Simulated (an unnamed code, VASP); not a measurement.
# Cross-check of HfO2 between VASP and the unnamed code, part 3 of 3

One calculation is typed for both programs; each brings its own data sets. How far apart do they land? The cell is taken from a series of runs on this material, whose earlier steps may have relaxed, scaled, displaced or heated it; both programs get it as it stands.

VASP 6.6.1 and the unnamed code.

So far: Set-up; VASP: zone-centre phonons, PBE.

### 3. The unnamed code: zone-centre phonons, PBE

Level of this step: the unnamed code beside VASP: Kohn-Sham DFT, plane waves, PBE (unnamed code).

The unnamed code runs on its PAW soft_1 files.

The same cell, functional and mesh now go to the unnamed code, which takes its cutoff from its data sets.

The input, input.yaml:

```yaml
crystal:
  lattice:
    - [3.506549736, 0.0, 0.0]
    - [0.0, 3.506549736, 0.0]
    - [0.0, 0.0, 5.0078686849]
  atoms:
    - { symbol: O, position: [0.0, 0.5, 0.7166961188] }
    - { symbol: O, position: [0.5, 0.0, 0.7833038812] }
    - { symbol: O, position: [0.5, 0.0, 0.2833038812] }
    - { symbol: O, position: [0.0, 0.5, 0.2166961188] }
    - { symbol: Hf, position: [0.5, 0.5, 0.5] }
    - { symbol: Hf, position: [0.0, 0.0, 0.0] }
kpoints:
  mp_grid: { grid: [8, 8, 4] }
hamiltonian:
  xc: pbe
  pseudopotentials: { kind: paw, paw: { folder: soft_1 } }
scf:
  occupations: { method: fixed }
output:
  eigenvalues: true
phonons:
  method: dfpt
  dielectric: true
  rigid_motions: translations
```

On the command line:

```sh
dft run input.yaml --threads 8 --pin off --max-ram 16384MiB --backend cpu --events-out ev --progress --plain --runs-dir out
```

Numbers of over 12 decimals in the logs are rounded to 6 here.

Log:

```text
Engine: dft, aarch64-unknown-linux-gnu
Pseudopotentials: kind: paw
Pseudopotential: O, paw, valence charge 6, recommended cutoff 420 eV (normal), soft_1/O.paw
Pseudopotential: Hf, paw, valence charge 26, recommended cutoff 420 eV (normal), soft_1/Hf.paw
Functional definition: PBE
  parameter kappa = 0.804
  parameter beta = 0.066725
  exchange = pbe_x(kappa = kappa, mu = beta*pi^2/3)
  correlation = pbe_c(beta = beta)
Crystal: 6 atoms, lattice volume = 61.576 Å³
Basis set: ecut = 420 eV, 1213 PW (Γ), exchange–correlation on 48×48×72 points (8 copies of the dense FFT grid, shifted against one another)
Bands: 46, of which v1, the nominal top of the filled ones, is band 38 counted from 1 (37 counted from 0)
Symmetry: 16 space group operations
k-points: 132 of 256 (irreducible under 1 space group operation, time reversal used)
Non-local potential: O, projectors of the file, l = 0: 2, l = 1: 2, l = 2: 1
Non-local potential: Hf, projectors of the file, l = 0: 3, l = 1: 2, l = 2: 2, l = 3: 3
PAW form: soft (Blöchl's): semilocal exchange-correlation on the pseudo side does not see the compensation charge
PAW one-centre angular grid: O, 110 points (default); XC on 64 Gauss nodes
PAW one-centre angular grid: Hf, 590 points (default); XC on 64 Gauss nodes
Initial density: superposition of atomic densities (chi_scale 0.1, normalization cell, long waves kept (reshape's long-wave potential 0.00 eV rms))
Initial wavefunctions: pseudopotential atomic-orbital guess
Functional: x = pbe(κ = 0.804, μ = 0.219515), c = pbe(β = 0.066725)
SCF iter   1: F=—  HF=-33725.429819 eV  |F-HF|=—  |Δ(HF+E_count)|=         —  Δρ=8.96e-2  dr2=3.81e0  ethr=3.10e-3  ⟨swp⟩=4.1  Hψ=16814  notcnv=0  defer=566
preconditioner: auto → Resta (q_TF=auto, 2.826 Å⁻¹)  ε∞=5.2  [insulator: Δε(μ)=4.003 eV  Ē_g=19.657 eV  n_scr=20 (ndim 8)  ℏωp=40.2 eV  f_vac=0.000  ε∞_Penn≈5.2]
SCF iter   2: F=—  HF=-33724.607457 eV  |F-HF|=—  |Δ(HF+E_count)|=   8.22e-1  Δρ=4.58e-2  dr2=1.11e0  ethr=3.10e-3  ⟨swp⟩=2.0  Hψ=12309  notcnv=0  defer=541
SCF iter   3: F=—  HF=-33724.399091 eV  |F-HF|=—  |Δ(HF+E_count)|=   2.08e-1  Δρ=2.04e-2  dr2=2.37e-1  ethr=1.46e-3  ⟨swp⟩=2.0  Hψ=9590  notcnv=0  defer=782
SCF iter   4: F=—  HF=-33724.253944 eV  |F-HF|=—  |Δ(HF+E_count)|=   1.45e-1  Δρ=7.99e-3  dr2=3.13e-2  ethr=3.12e-4  ⟨swp⟩=2.1  Hψ=10908  notcnv=0  defer=736
SCF iter   5: F=—  HF=-33724.271612 eV  |F-HF|=—  |Δ(HF+E_count)|=   1.77e-2  Δρ=2.35e-3  dr2=2.18e-3  ethr=4.12e-5  ⟨swp⟩=2.0  Hψ=10836  notcnv=0  defer=788
SCF iter   6: F=—  HF=-33724.273942 eV  |F-HF|=—  |Δ(HF+E_count)|=   2.33e-3  Δρ=7.23e-4  dr2=3.49e-4  ethr=2.87e-6  ⟨swp⟩=2.0  Hψ=10835  notcnv=0  defer=792
SCF iter   7: F=—  HF=-33724.274434 eV  |F-HF|=—  |Δ(HF+E_count)|=   4.91e-4  Δρ=1.49e-4  dr2=1.17e-5  ethr=4.60e-7  ⟨swp⟩=2.0  Hψ=10817  notcnv=0  defer=787
SCF iter   8: F=—  HF=-33724.274464 eV  |F-HF|=—  |Δ(HF+E_count)|=   3.04e-5  Δρ=7.88e-5  dr2=2.23e-6  ethr=1.55e-8  ⟨swp⟩=2.1  Hψ=9665  notcnv=0  defer=525
SCF iter   9: F=—  HF=-33724.274463 eV  |F-HF|=—  |Δ(HF+E_count)|=   8.99e-7  Δρ=1.62e-5  dr2=7.14e-8  ethr=2.94e-9  ⟨swp⟩=2.1  Hψ=10318  notcnv=0  defer=522
SCF iter  10: F=—  HF=-33724.274464 eV  |F-HF|=—  |Δ(HF+E_count)|=   2.25e-7  Δρ=2.58e-6  dr2=2.05e-9  ethr=9.40e-11  ⟨swp⟩=2.2  Hψ=10068  notcnv=0  defer=522
SCF iter  11: F=-33724.274464 eV  HF=-33724.274464 eV  |F-HF|=8.73e-11  |Δ(HF+E_count)|=   6.93e-9  Δρ=2.82e-7  dr2=3.26e-11  ethr=1.00e-12  ⟨swp⟩=14.3  Hψ=49163  notcnv=0
SCF 1 converged in 11 iterations: F = -33724.274464 eV  dr2 = 3.26e-11
  greatest PAW one-centre occupation: 0.999 electrons in one spin orbital (limit 2), on the Hf atom at site 5 (counted from 0), in its partial waves of l = 0
DFPT response loops at Γ: preconditioner auto → none (the input reference at scf.mixing.eps_inf says where Resta's filter doesn't serve); β = 0.50; Broyden in place of MSR1
── the response to a field inside a basis, on 8×8×4 k-points: an SCF that follows is theirs, and a resumed run solves both again ──
Bands: 39, of which v1, the nominal top of the filled ones, is band 38 counted from 1 (37 counted from 0)
k-points: 20 of 256
Initial density: handed on by an earlier stage of this run
Initial wavefunctions: pseudopotential atomic-orbital guess (no wavefunctions were taken with the density)
Eigensolver: Dense (20 Hₖ)
SCF iter   1: F=—  HF=-33724.198491 eV  |F-HF|=—  |Δ(HF+E_count)|=         —  Δρ=3.85e-4  dr2=1.43e-5  ethr=1.00e-1
preconditioner: auto → Resta (q_TF=auto, 2.826 Å⁻¹)  ε∞=6.7  [insulator: Δε(μ)=4.807 eV  Ē_g=16.746 eV  n_scr=20 (ndim 8)  ℏωp=40.2 eV  f_vac=0.058  ε∞_Penn≈6.7]
SCF iter   2: F=—  HF=-33724.198495 eV  |F-HF|=—  |Δ(HF+E_count)|=   3.69e-6  Δρ=2.19e-4  dr2=1.06e-5  ethr=1.88e-8
SCF iter   3: F=—  HF=-33724.198498 eV  |F-HF|=—  |Δ(HF+E_count)|=   3.49e-6  Δρ=1.26e-4  dr2=2.47e-6  ethr=1.39e-8
SCF iter   4: F=—  HF=-33724.198501 eV  |F-HF|=—  |Δ(HF+E_count)|=   2.63e-6  Δρ=4.35e-5  dr2=3.09e-7  ethr=3.25e-9
SCF iter   5: F=-33724.198501 eV  HF=-33724.198501 eV  |F-HF|=1.10e-8  |Δ(HF+E_count)|=   3.67e-7  Δρ=9.32e-6  dr2=2.49e-8  ethr=4.07e-10
SCF 1 converged in 5 iterations: F = -33724.198501 eV  dr2 = 2.49e-8
DFPT response loops at Γ: mixed as the last ones told, above
WARN: field response: ε∞ stands inside a basis, on 8×8×4 points; the force constants stand on the 8×8×4 k-mesh, whose period is 13.96 times the interband length at k = (0.0000, 0.0000, 0.0000), direct gap 4.752 eV, under 14: take them and everything formed from them as unconverged, and compare with a denser kpoints.mp_grid
SCF converged after 11 iterations
Free energy (F): -33724.274464 eV
Harris-Foulkes:  -33724.274464 eV  (|F-HF|=8.73e-11)
Internal energy: -33724.274464 eV  (E = F + TS)
E sigma→0 (E₀):  -33724.274464 eV
Fermi energy:    15.456526 eV
--- Per-component energies (eV) ---
  E_band       = 104.281542
  E_kinetic    = 1499.468585
  E_local      = -13651.152925  (includes V_loc(G=0)·N_el)
  E_nonlocal   = 340.507009
  E_hartree    = 6551.106030
  E_xc         = -823.265547
  E_vxc        = -880.451436  (∫ρ·V_xc dr)
  E_paw        = -16054.734410  (= ΣΔE_a)
  E_vpaw       = -306.305057  (= ΣTr[D̂ρ^β])
  E_aug_tail   = 0.003293  (compensation charges beyond the density's cutoff)
  E_ewald      = -11586.206499
  E_smearing   = -0.000000  (= −TS)
  E_closure    = 0.000000  (closes the sum)
  Σ components = -33724.274464   (vs F -33724.274464, Δ=0.00e0)
--- Band table (eV; the first three rows and the last of 132) ---
  k-point 0: bands = [... 34 lower, 15.1850, 15.1850, 15.1931, 15.2129, 19.9646, 20.0070, 20.7133, 21.7359, ... 4 higher]
  k-point 1: bands = [... 34 lower, 14.4990, 14.4990, 15.2217, 15.2217, 20.2165, 20.2974, 20.9258, 21.4254, ... 4 higher]
  k-point 2: bands = [... 34 lower, 14.8569, 14.8569, 15.2429, 15.2429, 20.7727, 20.7727, 20.8967, 20.8967, ... 4 higher]
  k-point 131: bands = [... 34 lower, 14.0592, 14.0592, 15.4565, 15.4565, 21.3236, 21.3236, 21.4309, 21.4309, ... 4 higher]
--- Phonons (Γ-DFPT): 5 representative perturbations + reference, on 132 of 256 k-points (Σ response iterations 19) ---
  k mesh reduced under 1 symmetry operation, with k and −k counted as one. Each operation leaves every solved perturbation unchanged. A smaller set is not considered because the run solves the response to a homogeneous field
  ASR residual: 1.234e-4 → 0.000e0 eV/Å²; symmetrization residual: 1.812e-5 eV/Å²
  ASR residual per site (eV/Å²): 1.23e-4 1.23e-4 1.23e-4 1.23e-4 4.95e-5 4.95e-5
  Γ frequencies (cm⁻¹): 0.00 0.00 0.00 118.83 118.83 189.55 189.55 243.31 259.49 339.67 468.20 468.20 528.46 528.46 643.28 703.07 703.07 726.18
  ε∞ (high-frequency dielectric tensor):
        5.273895     0.000000     0.000000
        0.000000     5.273895     0.000000
        0.000000     0.000000     4.989136
  ε⁰ (static dielectric tensor: ions relaxed, cell fixed):
       33.091802    -0.000000     0.000000
       -0.000000    33.091802    -0.000000
        0.000000    -0.000000    18.685536
  ε⁰ − ε∞ (ionic part):
       27.817907    -0.000000     0.000000
       -0.000000    27.817907    -0.000000
        0.000000    -0.000000    13.696400
  softest optical mode at Γ: 118.83 cm⁻¹; the repairs (sum rule, projections) moved no ω² at Γ by more than (2.76 cm⁻¹)²
  Born effective charges Z* (e; rows j = field, columns β = displacement):
    site 0:
        -3.23683    0.00000    0.00000
        -0.00000   -2.32466   -0.00000
         0.00000   -0.00000   -2.58981
    site 1:
        -3.23683    0.00000   -0.00000
        -0.00000   -2.32466    0.00000
        -0.00000    0.00000   -2.58981
    site 2:
        -2.32466   -0.00000   -0.00000
         0.00000   -3.23683    0.00000
         0.00000   -0.00000   -2.58981
    site 3:
        -2.32466   -0.00000    0.00000
         0.00000   -3.23683   -0.00000
        -0.00000    0.00000   -2.58981
    site 4:
         5.56149   -0.00000   -0.00000
        -0.00000    5.56149    0.00000
         0.00000    0.00000    5.17961
    site 5:
[...]
Z* charge neutrality: 1.086e-2 e pre-enforcement
  solved inside a basis spanned on kpoints, on 8×8×4 k-points, its susceptibility summed on 10×10×8: ε∞ is read to err by 1.6e-2, Z* by 3.4e-2 e (field_mesh: kpoints solves on kpoints); Z* is corrected for what the basis lacks
  optical modes at Γ without the LO–TO term, one row a degenerate level:
      ω (cm⁻¹)  modes    IR ((D/Å)²/amu)
[...]
optical modes at Γ + LO–TO along q̂ = [1.0000, 0.0000, 0.0000]:
      ω (cm⁻¹)  modes    IR ((D/Å)²/amu)
[...]
optical modes at Γ + LO–TO along q̂ = [0.0000, 1.0000, 0.0000]:
      ω (cm⁻¹)  modes    IR ((D/Å)²/amu)
[...]
optical modes at Γ + LO–TO along q̂ = [0.0000, 0.0000, 1.0000]:
      ω (cm⁻¹)  modes    IR ((D/Å)²/amu)
[...]
243.31      1             0.0000
        259.49      1             0.0000
        468.20      2            59.6661
        528.46      2             0.0000
        643.28      1             0.0000
        657.35      1            45.6225
        703.07      2             0.0000
        726.18      1             0.0000
```

The job ended after 57 s (8 threads of Arm Neoverse V2, shared host; peak memory 1.8 GiB).

In the SCF lines HF is the Harris–Foulkes energy and dr2 the Hartree energy of the density residual, in eV; the loop may stop once dr2 is under the threshold and the program's other checks hold. Hψ counts applications of the Hamiltonian.

### 4. Comparison

Known differences besides the potentials themselves: fixed occupations in the unnamed code, narrow Gaussian smearing in VASP; VASP's response is taken on the typed mesh, the unnamed code refines its own for the field response alone; the data sets hold 76 valence electrons in the unnamed code (on its PAW soft_1 files) and 44 in VASP; the cutoff is 420 eV in the unnamed code and 600 eV in VASP. Total energies have different zeros and are not compared.

The two programs side by side:

```
                                     quantity  unnamed  VASP  difference
                                        ε∞ xx    5.27   5.21     +1.25 %
                                        ε∞ yy    5.27   5.21     +1.25 %
                                        ε∞ zz    4.99   4.94     +0.94 %
 Born charge of O1 (mean of the diagonal) (e)   -2.72  -2.70       -0.02
Born charge of Hf5 (mean of the diagonal) (e)    5.43   5.40       +0.04
                   optical mode 1 to 2 (cm⁻¹)   118.8  118.9     -0.09 %
                   optical mode 3 to 4 (cm⁻¹)   189.6  185.3     +2.30 %
                        optical mode 5 (cm⁻¹)   243.3  239.6     +1.53 %
                        optical mode 6 (cm⁻¹)   259.5  257.9     +0.63 %
                        optical mode 7 (cm⁻¹)   339.7  336.0     +1.09 %
                   optical mode 8 to 9 (cm⁻¹)   468.2  464.9     +0.72 %
                 optical mode 10 to 11 (cm⁻¹)   528.5  527.9     +0.11 %
                       optical mode 12 (cm⁻¹)   643.3  641.5     +0.27 %
                 optical mode 13 to 14 (cm⁻¹)   703.1  701.4     +0.24 %
                       optical mode 15 (cm⁻¹)   726.2  724.4     +0.24 %
```

Modes are paired by rising frequency, not by their patterns, so a pair may set unlike modes beside each other; they are those without the splitting of longitudinal modes.

### 5. Results

```json
{
 "r.m.s. difference of the optical zone-centre modes, each program's sorted by frequency (zone-centre phonons, PBE)": "2.6 cm⁻¹",
 "difference in optical mode 3 to 4 (zone-centre phonons, PBE)": "+2.3 %"
}
```

**Reading.** The r.m.s. difference of the optical zone-centre modes, each program's sorted by frequency is 2.6 cm⁻¹ (zone-centre phonons, PBE). The data sets hold unlike numbers of valence electrons (76 in the unnamed code and 44 in VASP), so part of the differences may come from the potentials. Among the rows given in per cent, the largest difference of the zone-centre phonons, PBE pair is in optical mode 3 to 4, +2.3 %. Such differences can come from data sets, numerical settings and the points named under the comparisons, not from the functional's error against experiment.

[Lines on the potential files, build, host, timing and source positions are cut from VASP's logs without a mark.]

[Logs are printed without paths, hosts, clocks, repeated set-up lines and the standing remarks that a program may print on its own settings, such as how far it seeks lower states.]

[Hosts, paths, dates, database ids (printed as entryN), source tags and the programs' standing remarks are cut or masked in the printed files.]

[VASP runs that did not converge can be left out without a line of their own.]
